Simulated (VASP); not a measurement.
# ScZn in VASP: notebook

ScZn is run at these levels: PBEsol; tasks: single point.

Everything below comes from runs of VASP 6.6.1. Logs are shortened: lines on timing, memory, paths and dates and some standing lists are left out, and cuts for length are marked.

## Step 1: The cell of the first run

The structure is cubic, space group Pm-3m (No. 221). Conventional cell: a = 3.350 Å, b = 3.350 Å, c = 3.350 Å, α = 90.00°, β = 90.00°, γ = 90.00°. Sc (site symmetry m-3m) has 8 Zn at 2.90 Å and 6 Sc at 3.35 Å within 3.8 Å. Zn (site symmetry m-3m) has 8 Sc at 2.90 Å and 6 Zn at 3.35 Å within 3.8 Å.

## Step 2: Single point, PBEsol

File INCAR:

```
PREC = Accurate
ENCUT = 500
EDIFF = 1E-6
ISMEAR = 0
SIGMA = 0.1
LREAL = F
LASPH = T
NELM = 120
ALGO = Normal
ISIF = 2
LWAVE = F
LCHARG = F
GGA = PS
NBANDS = 18
GGA_COMPAT = F
```

File KPOINTS:

```
Automatic mesh
0
Gamma
  9 9 9
```

File POSCAR:

```
ScZn
1.0
    3.3500000000      0.0000000000      0.0000000000
    0.0000000000      3.3500000000      0.0000000000
    0.0000000000      0.0000000000      3.3500000000
Sc Zn
1 1
Direct
    0.0000000000      0.0000000000      0.0000000000
    0.5000000000      0.5000000000      0.5000000000
```

Potentials or basis: VASP PAW PBE potentials, release 64 (Sc_sv, Zn).

Run with:

```sh
$ cat potpaw_PBE.64/Sc_sv/POTCAR potpaw_PBE.64/Zn/POTCAR > POTCAR
$ mpirun -np 1 vasp_std > vasp.out
```

OUTCAR:

```text
PREC = Accurate
   ENCUT = 500
   EDIFF = 1E-6
   ISMEAR = 0
   LREAL = F
   LASPH = T
   NELM = 120
   ISIF = 2
   GGA = PS

 ion  position               nearest neighbor table
   1  0.000  0.000  0.000-   2 2.90   2 2.90   2 2.90   2 2.90   2 2.90   2 2.90   2 2.90   2 2.90

   2  0.500  0.500  0.500-   1 2.90   1 2.90   1 2.90   1 2.90   1 2.90   1 2.90   1 2.90   1 2.90

  LATTYP: Found a simple cubic cell.
 ALAT       =     3.3500000000

  Lattice vectors:

 A1 = (   3.3500000000,   0.0000000000,   0.0000000000)
 A2 = (   0.0000000000,   3.3500000000,   0.0000000000)
 A3 = (   0.0000000000,   0.0000000000,   3.3500000000)

Analysis of symmetry for initial positions (statically):
=====================================================================
 Subroutine PRICEL returns:
 Original cell was already a primitive cell.

 Routine SETGRP: Setting up the symmetry group for a
 simple cubic supercell.

 Subroutine GETGRP returns: Found 48 space group operations
 (whereof 48 operations were pure point group operations)
 out of a pool of 48 trial point group operations.

The static configuration has the point symmetry O_h .

Analysis of symmetry for dynamics (positions and initial velocities):
=====================================================================
 Subroutine PRICEL returns:
 Original cell was already a primitive cell.

 Routine SETGRP: Setting up the symmetry group for a
 simple cubic supercell.

 Subroutine GETGRP returns: Found 48 space group operations
 (whereof 48 operations were pure point group operations)
 out of a pool of 48 trial point group operations.

The dynamic configuration has the point symmetry O_h .

 Subroutine INISYM returns: Found 48 space group operations
 (whereof 48 operations are pure point group operations),
 and found     1 'primitive' translations

----------------------------------------------------------------------------------------

                                     Primitive cell

  volume of cell :      37.5954

  direct lattice vectors                    reciprocal lattice vectors
     3.350000000  0.000000000  0.000000000     0.298507463  0.000000000  0.000000000
     0.000000000  3.350000000  0.000000000     0.000000000  0.298507463  0.000000000
     0.000000000  0.000000000  3.350000000     0.000000000  0.000000000  0.298507463

[... 79 lines left out ...]
   LSORBIT =      F    spin-orbit coupling
   LASPH  =      T    aspherical Exc in radial PAW
   ENCUT  =  500.0 eV  36.75 Ry    6.06 a.u.   6.11  6.11  6.11*2*pi/ulx,y,z
   NELM   =    120;   NELMIN=  2; NELMDL= -5     # of ELM steps
   EDIFF  = 0.1E-05   stopping-criterion for ELM
   LREAL  =      F    real-space projection
   EDIFFG = 0.1E-04   stopping-criterion for IOM
   NSW    =      0    number of steps for IOM
   IBRION =     -1    ionic relax: 0-MD 1-quasi-New 2-CG
   NFREE  =      0    steps in history (QN), initial steepest desc. (CG)
   ISIF   =      2    stress and relaxation
   ISYM   =      2    0-nonsym 1-usesym 2-fastsym
   POTIM  = 0.5000    time-step for ionic-motion
   TEBEG  =    0.0;   TEEND  =   0.0 temperature during run
   PSTRESS=    0.0 pullay stress
   NELECT =      23.0000    total number of electrons
   NUPDOWN=      -1.0000    fix difference up-down
   EMIN   =  10.00;   EMAX   =-10.00  energy-range for DOS
   EFERMI =   0.00;   METHOD = LEGACY
   ISMEAR =     0;   SIGMA  =   0.10  broadening in eV -4-tet -1-fermi 0-gaus
   EFERMI_NEDOS =   21; number of points for ismear=-14 and -15
   IALGO  =     38    algorithm
   IMIX   =      4    mixing-type and parameters
     AMIX     =   0.40;   BMIX     =  1.00
     AMIX_MAG =   1.60;   BMIX_MAG =  1.00
  volume/ion in A,a.u.               =      18.80       126.85
  Fermi-wavevector in a.u.,A,eV,Ry     =   1.389758  2.626263 26.278678  1.931428
  Thomas-Fermi vector in A             =   2.513758
   LORBIT       =      0    0 simple, 1 ext, 2 COOP (PROOUT), +10 PAW based schemes
   GGA     = PS    functional components
   LHFCALC =     F    Hartree Fock is set to
   AEXX    =    0.0000 exact exchange contribution
   IVDW    =     0    specifies the selected vdW correction
   LEPSILON=     F    determine dielectric tensor
   LRPA    =     F    only Hartree local field effects (RPA)
 non-spin polarized calculation
 Gauss-broadening in eV      SIGMA  =   0.10
  energy-cutoff  :      500.00
  volume of cell :       37.60
 maximum number of plane-waves:       965
   NGX = 13   NGY = 13   NGZ = 13

 number of electron      22.9999980 magnetization

 Free energy of the ion-electron system (eV)
  ---------------------------------------------------
  ext. energy  EPLUGINS =         0.00000000
  ---------------------------------------------------
  free energy    TOTEN  =        -8.94959950 eV

  energy without entropy =       -8.94083525  energy(sigma->0) =       -8.94521738

 E-fermi :   3.5045     XC(G=0): -10.9307

 val. band max:        3.4527662212   @ k =   0.3333   0.2222   0.2222
 cond. band min:       3.5246554691   @ k =   0.1111   0.0000   0.0000
 fundamental gap:      0.0718892479
 Fermi energy:         3.5045229195

 k-point     1 :       0.0000    0.0000    0.0000
  band No.  band energies     occupation
      1     -45.9487      2.00000
      2     -24.5838      2.00000
      3     -24.5838      2.00000
      4     -24.5838      2.00000
      5      -4.0916      2.00000
      6      -3.6027      2.00000
[... 481 lines left out ...]
      5      -3.5668      2.00000
      6      -3.4697      2.00000
[... 10 lines left out ...]
     17       8.9112      0.00000
     18      10.6080      0.00000

 [... further k-points ...]

------------------------ aborting loop because EDIFF is reached ----------------------------------------

  FORCE on cell =-STRESS in cart. coord.  units (eV):
  Direction    XX          YY          ZZ          XY          YZ          ZX
  --------------------------------------------------------------------------------------
  -------------------------------------------------------------------------------------
  Total       -0.7496044     -0.7496044     -0.7496044     -0.0000000      0.0000000     -0.0000000
  in kB      -31.9453987    -31.9453987    -31.9453987     -0.0000000      0.0000000     -0.0000000
  external PRESSURE =     -31.9453987 kB  Pullay stress =       0.0000000 kB

 VOLUME and BASIS-vectors are now :
 -----------------------------------------------------------------------------
  energy-cutoff  :      500.00
  volume of cell :       37.60
      direct lattice vectors                 reciprocal lattice vectors
     3.350000000  0.000000000  0.000000000     0.298507463  0.000000000  0.000000000
     0.000000000  3.350000000  0.000000000     0.000000000  0.298507463  0.000000000
     0.000000000  0.000000000  3.350000000     0.000000000  0.000000000  0.298507463

 POSITION                                       TOTAL-FORCE (eV/Angst)
 -----------------------------------------------------------------------------------
      0.00000      0.00000      0.00000         0.000000      0.000000      0.000000
      1.67500      1.67500      1.67500         0.000000      0.000000      0.000000
 -----------------------------------------------------------------------------------
    total drift:                                0.000000      0.000000     -0.000000

  FREE ENERGIE OF THE ION-ELECTRON SYSTEM (eV)
  ---------------------------------------------------
  free  energy   TOTEN  =        -8.9495995039 eV

  energy  without entropy=       -8.9408352465  energy(sigma->0) =       -8.94521738
```

OSZICAR:

```text
N       E                     dE             d eps       ncg     rms          rms(c)
DAV:   1     0.148588076591E+03    0.14859E+03   -0.10635E+04  1260   0.151E+03
DAV:   2    -0.426429505856E+01   -0.15285E+03   -0.15103E+03  1260   0.386E+02
DAV:   3    -0.100960119944E+02   -0.58317E+01   -0.57749E+01  1644   0.896E+01
DAV:   4    -0.101856533301E+02   -0.89641E-01   -0.89453E-01  1666   0.103E+01
DAV:   5    -0.101877993169E+02   -0.21460E-02   -0.21459E-02  1686   0.147E+00    0.704E+00
DAV:   6    -0.903865308467E+01    0.11491E+01   -0.29320E+00  1634   0.225E+01    0.218E+00
DAV:   7    -0.896221975925E+01    0.76433E-01   -0.37935E-01  1666   0.534E+00    0.854E-01
DAV:   8    -0.895337027982E+01    0.88495E-02   -0.28197E-02  1644   0.239E+00    0.566E-01
DAV:   9    -0.894969000477E+01    0.36803E-02   -0.38945E-03  1392   0.784E-01    0.726E-02
DAV:  10    -0.894961786002E+01    0.72145E-04   -0.11036E-03  1630   0.355E-01    0.316E-02
DAV:  11    -0.894960003522E+01    0.17825E-04   -0.13009E-04  1626   0.108E-01    0.644E-03
DAV:  12    -0.894959950387E+01    0.53135E-06   -0.31257E-06  1420   0.220E-02
   1 F= -.89495995E+01 E0= -.89452174E+01  d E =-.876426E-02
```

Run time: 12 s. Hardware: 1 thread of AMD EPYC 7R13 (Zen 3), shared host; peak memory 0.12 GiB.

What came out:

```yaml
Free_energy: -8.9496 eV
Pressure: -3.2 GPa
Band_gap_on_the_k_mesh: zero (an odd number of electrons rules out a gap without spin polarisation)
```

Levels at points of the mesh, in eV from the Fermi level:
| k point | band 9 | band 10 | band 11 | band 12 | band 13 | band 14 | band 15 | band 16 |
| --- | --- | --- | --- | --- | --- | --- | --- | --- |
| (0.00, 0.00, 0.00) | -6.82 | -6.82 | 0.10 | 0.10 | 2.92 | 2.92 | 2.92 | 5.42 |

Caveat: the cell stands under tension; the PAW data sets were made with another functional, which shifts forces and pressure a little.

(Part 1 of 2 ends here.)

The gap in the log of VASP goes by the Fermi energy; the results here count the filled bands.